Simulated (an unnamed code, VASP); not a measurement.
## Sn2SO in two plane-wave programs

Aim: how closely do two programs agree when they are given the same cell, functional and k mesh? Of the first pair: The structure shown is the start of the unnamed-code relaxation below; VASP solves that cell, so the two are compared at the walk's first step.

Main program and level: unnamed code; plane waves, with VASP 6.6.1 beside it; PBE.

### 1. Set-up

The cell holds 4 atoms: 2 Sn, 1 S and 1 O. Its edges and angles: a = 4.583 Å, b = 3.642 Å, c = 29.514 Å, α = 90.0°, β = 90.0°, γ = 90.0°. As first built, before any earlier steps moved the atoms or strained the cell (in the runner's words): the O of the upper face replaced by S in a single layer of SnO. Vacuum lies along c. The height across the vacuum is the one that the program set for its solve, not the one typed.

### 2. The unnamed code: relaxation, PBE

The unnamed code runs on its default PAW (the set named soft_2) files.

The two programs are compared at the cell with which this relaxation starts, whose forces are those of its first step.

input.yaml reads:

```yaml
crystal:
  lattice:
    - [4.58341182, 0.0, 0.0]
    - [0.0, 3.64222616, 0.0]
    - [0.0, 0.0, 18.63175157]
  atoms:
    - { symbol: Sn, position: [0.0, 0.0, 0.57667168] }
    - { symbol: Sn, position: [0.5, 0.5, 0.42332832] }
    - { symbol: S, position: [0.276287, 0.5, 0.53595395] }
    - { symbol: O, position: [0.776287, 0.0, 0.46404605] }
  periodic: [true, true, false]
kpoints:
  mp_grid: { grid: [5, 6, 1] }
scf:
  occupations: { method: fermi_dirac, width: 0.05 }
hamiltonian:
  xc: pbe
output:
  forces: true
  stress: true
relax:
  f_tol: 0.02
  max_steps: 50
  cell: {}
```

Started as:

```bash
> dft run input.yaml --threads 1 --pin off --max-ram 4096MiB --backend cpu --events-out ev --progress --plain --runs-dir out
```

Numbers of over 12 decimals in the logs are rounded to 6 here.

Output:

```text
Warning: crystal.periodic: the lattice vector that does not repeat stood 0.000° off the slab's normal, 18.632 Å along it as the deck builds it. The run solves the slab on a vector along the normal, 29.514 Å long, with every atom where it was (on the deck's vector they left 15.77 Å outside them, and the widest stretch free of ions among them is 1.34 Å). A fractional position that the run reports is one of the run's ce [...]
crystal.periodic: the lattice vector that does not repeat stood 0.000° off the slab's normal, 18.632 Å along it as the deck builds it. The run solves the slab on a vector along the normal, 29.514 Å long, with every atom where it was (on the deck's vector they left 15.77 Å outside them, and the widest stretch free of ions among them is 1.34 Å). A fractional position that the run reports is one of the run's cell, which [...]
Engine: dft, aarch64-unknown-linux-gnu
Pseudopotentials: kind: paw
Pseudopotential: Sn, paw, valence charge 14, recommended cutoff 420 eV (normal), Sn.paw
Pseudopotential: S, paw, valence charge 6, recommended cutoff 420 eV (normal), S.paw
Pseudopotential: O, paw, valence charge 6, recommended cutoff 420 eV (normal), O.paw
Functional definition: PBE
  parameter kappa = 0.804
  parameter beta = 0.066725
  exchange = pbe_x(kappa = kappa, mu = beta*pi^2/3)
  correlation = pbe_c(beta = beta)
Crystal: 4 atoms, lattice volume = 492.703 Å³
Basis set: ecut = 420 eV, 9629 PW (Γ), exchange–correlation on 64×50×400 points (8 copies of the dense FFT grid, shifted against one another)
Bands: 24, of which v1, the nominal top of the filled ones, is band 20 counted from 1 (19 counted from 0)
Symmetry: 2 space group operations
Space group: Pm (ITA 6), of the structure as read, at distance tolerance 7.9e-5 Å
k-points: 12 of 30 (time reversal used)
Non-local potential: Sn, projectors of the file, l = 0: 2, l = 1: 2, l = 2: 2, l = 3: 2
Non-local potential: S, projectors of the file, l = 0: 2, l = 1: 2, l = 2: 2
Non-local potential: O, projectors of the file, l = 0: 2, l = 1: 2, l = 2: 1
PAW form: soft (Blöchl's): semilocal exchange-correlation on the pseudo side does not see the compensation charge
PAW one-centre angular grid: Sn, 590 points (default); XC on 64 Gauss nodes
PAW one-centre angular grid: S, 110 points (default); XC on 64 Gauss nodes
PAW one-centre angular grid: O, 110 points (default); XC on 64 Gauss nodes
Initial density: superposition of atomic densities (neutral atoms: chi_scale 0, normalization atom), corrected by the library's trained network
Initial wavefunctions: pseudopotential atomic-orbital guess
Functional: x = pbe(κ = 0.804, μ = 0.219515), c = pbe(β = 0.066725)
SCF iter   1: F=—  HF=-13517.142335 eV  |F-HF|=—  |Δ(HF+E_count)|=         —  Δρ=1.52e-3  dr2=5.60e-2  ethr=1.77e-3  ⟨swp⟩=11.5  Hψ=1987  notcnv=0
[...]
basis re-selected at this cell: Δ(F+E_penalty+E_count) = -3.751e-3 eV, ΔP = +0.037 N/m vs the last step (what re-selecting the basis moved, of the pressure what is left beyond the Pulay correction that the steps carried, after the strain that the cell walked since its last selection, with what the two solves' SCF thresholds leave and, on support functions, any second-order correction that the steps lacked; it is no m [...]
Crystal: 4 atoms, lattice volume = 507.259 Å³
Basis set: ecut = 420 eV, 9845 PW (Γ), exchange–correlation on 64×50×400 points (8 copies of the dense FFT grid, shifted against one another)
iter 1 solved again at ethr=8.89e-8 eV; its pass at ethr=3.10e-3 eV (dr2=3.56e-5 eV) is discarded
SCF iter   1: F=—  HF=-13518.359703 eV  |F-HF|=—  |Δ(HF+E_count)|=         —  Δρ=9.23e-5  dr2=3.69e-5  ethr=8.89e-8  ⟨swp⟩=4.6  Hψ=2282  notcnv=0
preconditioner: auto → Resta (q_TF=auto, 1.787 Å⁻¹)  ε∞=1.4  [insulator: Δε(μ)=1.799 eV  Ē_g=16.526 eV  σ=0.050 eV  W_gap=1.00  n_scr=48 (ndim 8)  ℏωp=10.4 eV  f_vac=0.768  D(μ)=0.00/eV (n_scr^D=0)  ε∞_Penn≈1.4  vacuum switching on, ρ_ref=2.0e-2 e/Å³]
SCF iter   2: F=—  HF=-13518.359651 eV  |F-HF|=—  |Δ(HF+E_count)|=   5.26e-5  Δρ=6.33e-5  dr2=1.73e-5  ethr=8.89e-8  ⟨swp⟩=2.1  Hψ=409  notcnv=0
SCF iter   3: F=—  HF=-13518.359645 eV  |F-HF|=—  |Δ(HF+E_count)|=   5.91e-6  Δρ=4.64e-5  dr2=2.00e-5  ethr=4.32e-8  ⟨swp⟩=2.4  Hψ=431  notcnv=0
SCF iter   4: F=—  HF=-13518.359642 eV  |F-HF|=—  |Δ(HF+E_count)|=   2.21e-6  Δρ=8.33e-6  dr2=5.30e-7  ethr=4.32e-8  ⟨swp⟩=2.6  Hψ=387  notcnv=0
SCF iter   5: F=—  HF=-13518.359572 eV  |F-HF|=—  |Δ(HF+E_count)|=   7.06e-5  Δρ=3.86e-6  dr2=1.09e-7  ethr=1.33e-9  ⟨swp⟩=3.0  Hψ=503  notcnv=0
SCF iter   6: F=-13518.359572 eV  HF=-13518.359572 eV  |F-HF|=3.38e-9  |Δ(HF+E_count)|=   2.36e-9  Δρ=1.48e-6  dr2=6.86e-9  ethr=2.00e-11  ⟨swp⟩=5.6  Hψ=1583  notcnv=0
SCF 10 converged in 6 iterations: F = -13518.359572 eV  dr2 = 6.86e-9
relax step  10: F+E_penalty+E_count = -13518.35957184 eV  Δ(F+E_penalty+E_count) = +4.064e-5 eV  max|allowed force component| = 8.107e-3 eV/Å  Δτ_max = 0.0027 Å  P = +0.031 N/m  Ω = 507.259 Å³  energy of the carried Pulay correction = -1.915e-4 eV  fix = [c, alpha, beta]  reactions: c +0.000 N/m; beta -0.000 N/m/rad  (6 SCF iters, dr2 threshold 8.00e-9 eV, accepted)
[...]
relax step  11: F+E_penalty+E_count = -13518.35901431 eV  Δ(F+E_penalty+E_count) = +5.575e-4 eV  max|allowed force component| = 5.609e-3 eV/Å  Δτ_max = 0.0132 Å  P = -0.014 N/m  Ω = 511.606 Å³  energy of the carried Pulay correction = -1.153e-3 eV  fix = [c, alpha, beta]  reactions: c -0.000 N/m; beta +0.000 N/m/rad  (8 SCF iters, dr2 threshold 4.86e-9 eV, accepted)
[...]
relax step  12: F+E_penalty+E_count = -13518.36030108 eV  Δ(F+E_penalty+E_count) = -1.287e-3 eV  max|allowed force component| = 5.672e-3 eV/Å  Δτ_max = 0.0000 Å  P = -0.008 N/m  Ω = 511.606 Å³  fix = [c, alpha, beta]  reactions: c +0.000 N/m; beta -0.000 N/m/rad  stress off target by 2.71e-2 N/m on what of the cell is left free  SCF on the basis re-selected at this cell (its energy is not comparable with the rows above)  (8 SCF iters)
basis re-selected at this cell: Δ(F+E_penalty+E_count) = -1.287e-3 eV, ΔP = +0.005 N/m vs the last step (what re-selecting the basis moved, of the pressure what is left beyond the Pulay correction that the steps carried, after the strain that the cell walked since its last selection, with what the two solves' SCF thresholds leave and, on support functions, any second-order correction that the steps lacked; it is no m [...]
SCF converged after 8 iterations
Free energy (F): -13518.360301 eV
Harris-Foulkes:  -13518.360301 eV  (|F-HF|=2.98e-9)
Internal energy: -13518.360301 eV  (E = F + TS)
E sigma→0 (E₀):  -13518.360301 eV
Fermi energy:    -4.238229 eV
--- Per-component energies (eV) ---
  E_band       = -720.533496
  E_kinetic    = 650.989333
  E_local      = -51749.737905  (includes V_loc(G=0)·N_el)
  E_nonlocal   = 11.655134
  E_hartree    = 25741.945269
  E_xc         = -935.379017
  E_vxc        = -372.084872  (∫ρ·V_xc dr)
  E_paw        = -9027.371027  (= ΣΔE_a)
  E_vpaw       = -745.248326  (= ΣTr[D̂ρ^β])
  E_aug_tail   = 0.002385  (compensation charges beyond the density's cutoff)
  E_ewald      = 21789.535527
  E_smearing   = -0.000000  (= −TS)
  E_closure    = 0.000000  (closes the sum)
  Σ components = -13518.360301   (vs F -13518.360301, Δ=0.00e0)
--- Forces (eV/Å), atoms counted from 1 ---
  atom   1  Sn     0.00238272    -0.00000000    -0.00017114
  atom   2  Sn     0.00567160    -0.00000000     0.00088886
  atom   3  S     -0.00242782     0.00000000     0.00309349
  atom   4  O     -0.00562825     0.00000000    -0.00381068
  max |Σ_I F_I| component: 1.74e-6 eV/Å
--- 2D stress c σ (N/m, compression-positive) ---
        0.010593      -0.000000       0.000000
       -0.000000      -0.027147      -0.000000
        0.000000      -0.000000       0.000000
  P = ½ c Tr σ = -0.0083 N/m
--- Relaxed structure (10 steps of the walk, 10 accepted, 2 SCFs on fresh bases) ---
  F+E_penalty+E_count = -13518.36030108 eV   max|allowed force component| = 5.672e-3 eV/Å   (the final SCF, on the basis selected at the relaxed cell)
  cell:  # Å, volume = 511.6059 Å³
    - [4.761554, 0.0, 0]
    - [0.0, 3.640467, 0.0]
    - [0, 0.0, 29.514111]
  atoms:
    - { symbol: Sn, position: [-0.078816, 0.0, 0.359832] }
    - { symbol: Sn, position: [0.556620, 0.5, 0.267033] }
    - { symbol: S, position: [0.301493, 0.5, 0.345008] }
    - { symbol: O, position: [0.773277, 0.0, 0.290693] }
```

It took 2 min on 1 thread of Arm Neoverse V2, shared host; peak memory 0.56 GiB.

### 3. VASP: single point, PBE, start cell, pair 1

The same cell, functional, mesh and smearing now go to VASP, with its own data sets.

Lines of VASP's logs that name or quote its potential files are left out.

INCAR reads:

```
SYSTEM = Sn2SO
PREC = Accurate
ENCUT = 520
EDIFF = 1E-06
NELM = 120
ISMEAR = -1
SIGMA = 0.05
LREAL = .FALSE.
ALGO = Normal
GGA = PE
NBANDS = 26
LORBIT = 11
LWAVE = .FALSE.
LCHARG = .FALSE.
ISIF = 2
LDIPOL = .TRUE.
IDIPOL = 3
DIPOL = 0.5 0.5 0.316
LVHAR = .TRUE.
LASPH = .TRUE.
GGA_COMPAT = .FALSE.
EFERMI = MIDGAP
NELMDL = -8
```

POSCAR reads:

```
Sn2SO
1.0
    4.5834120000      0.0000000000      0.0000000000
    0.0000000000      3.6422260000      0.0000000000
    0.0000000000      0.0000000000     29.5141110000
Sn S O
2 1 1
Direct
    0.0000000000      0.0000000000      0.3640429149
    0.5000000000      0.5000000000      0.2672398976
    0.2762869670      0.5000000000      0.3383385324
    0.7762869670      0.0000000000      0.2929443140
```

KPOINTS reads:

```
Automatic mesh
0
Gamma
5 6 1
0 0 0
```

Potentials, in the order of the species: Sn_d, S and O (PBE family, release 64).

Started as:

```bash
> mpirun -np 1 vasp_std
```

Output:

```text
[banner, memory and clock lines left out]
running    1 mpi-ranks, on    1 nodes
 distrk:  each k-point on    1 cores,    1 groups
 distr:  one band on    1 cores,    1 groups

 POSCAR found type information on POSCAR SnS O
 POSCAR found :  3 types and       4 ions
 LDA part: xc-table for (Slater+PW92), standard interpolation
 POSCAR, INCAR and KPOINTS ok, starting setup
 FFT: planning ... GRIDC
 FFT: planning ... GRID_SOFT
 FFT: planning ... GRID
 WAVECAR not read
 entering main loop
       N       E                     dE             d eps       ncg     rms          rms(c)
DAV:   1     0.304006434824E+03    0.30401E+03   -0.17294E+04   792   0.120E+03
DAV:   2     0.296783848572E+02   -0.27433E+03   -0.26890E+03   772   0.273E+02
DAV:   3    -0.197705784394E+02   -0.49449E+02   -0.49183E+02   896   0.126E+02
DAV:   4    -0.213133828833E+02   -0.15428E+01   -0.15380E+01   750   0.256E+01
DAV:   5    -0.213477226441E+02   -0.34340E-01   -0.34309E-01   828   0.433E+00
DAV:   6    -0.213490475786E+02   -0.13249E-02   -0.13247E-02   844   0.783E-01
DAV:   7    -0.213491037368E+02   -0.56158E-04   -0.56157E-04   948   0.146E-01
DAV:   8    -0.213491058467E+02   -0.21100E-05   -0.21099E-05   756   0.227E-02    0.129E+01
DAV:   9    -0.187723541476E+02    0.25768E+01   -0.16661E+01   922   0.414E+01    0.783E+00
DAV:  10    -0.185064838505E+02    0.26587E+00   -0.39052E+00   722   0.102E+01    0.460E+00
DAV:  11    -0.184919631971E+02    0.14521E-01   -0.83461E-01   762   0.545E+00    0.144E+00
DAV:  12    -0.184770425662E+02    0.14921E-01   -0.10195E-01   942   0.212E+00    0.486E-01
DAV:  13    -0.184766432539E+02    0.39931E-03   -0.35553E-02   722   0.119E+00    0.238E-01
DAV:  14    -0.184763114917E+02    0.33176E-03   -0.63952E-03   942   0.562E-01    0.123E-01
[...]
DAV:  21    -0.184767257884E+02   -0.65007E-04   -0.24659E-06   614   0.783E-03    0.301E-03
DAV:  22    -0.184767652688E+02   -0.39480E-04   -0.12073E-06   584   0.795E-03    0.917E-04
DAV:  23    -0.184767809554E+02   -0.15687E-04   -0.56045E-07   574   0.336E-03    0.976E-04
DAV:  24    -0.184767941110E+02   -0.13156E-04   -0.37769E-07   562   0.333E-03    0.400E-04
DAV:  25    -0.184767987297E+02   -0.46188E-05   -0.11057E-07   552   0.156E-03    0.390E-04
DAV:  26    -0.184768028618E+02   -0.41321E-05   -0.79907E-08   520   0.917E-04    0.166E-04
DAV:  27    -0.184768043113E+02   -0.14495E-05   -0.22411E-08   528   0.886E-04    0.179E-04
DAV:  28    -0.184768051459E+02   -0.83462E-06   -0.13149E-08   514   0.521E-04
   1 F= -.18476805E+02 E0= -.18476805E+02  d E =-.159357E-08
```

Hardware: 1 MPI rank of Intel Xeon Platinum 8375C at 2.90GHz (Ice Lake), shared host.

(Continued in part 2 of 2.)

[Lines on the potential files, build, host, timing and source positions are cut from VASP's logs without a mark.]

[Logs are printed without paths, hosts, clocks, repeated set-up lines and the standing remarks that a program may print on its own settings, such as how far it seeks lower states.]

[Hosts, paths, dates, database ids (printed as entryN), source tags and the programs' standing remarks are cut or masked in the printed files.]

[VASP runs that did not converge can be left out without a line of their own.]
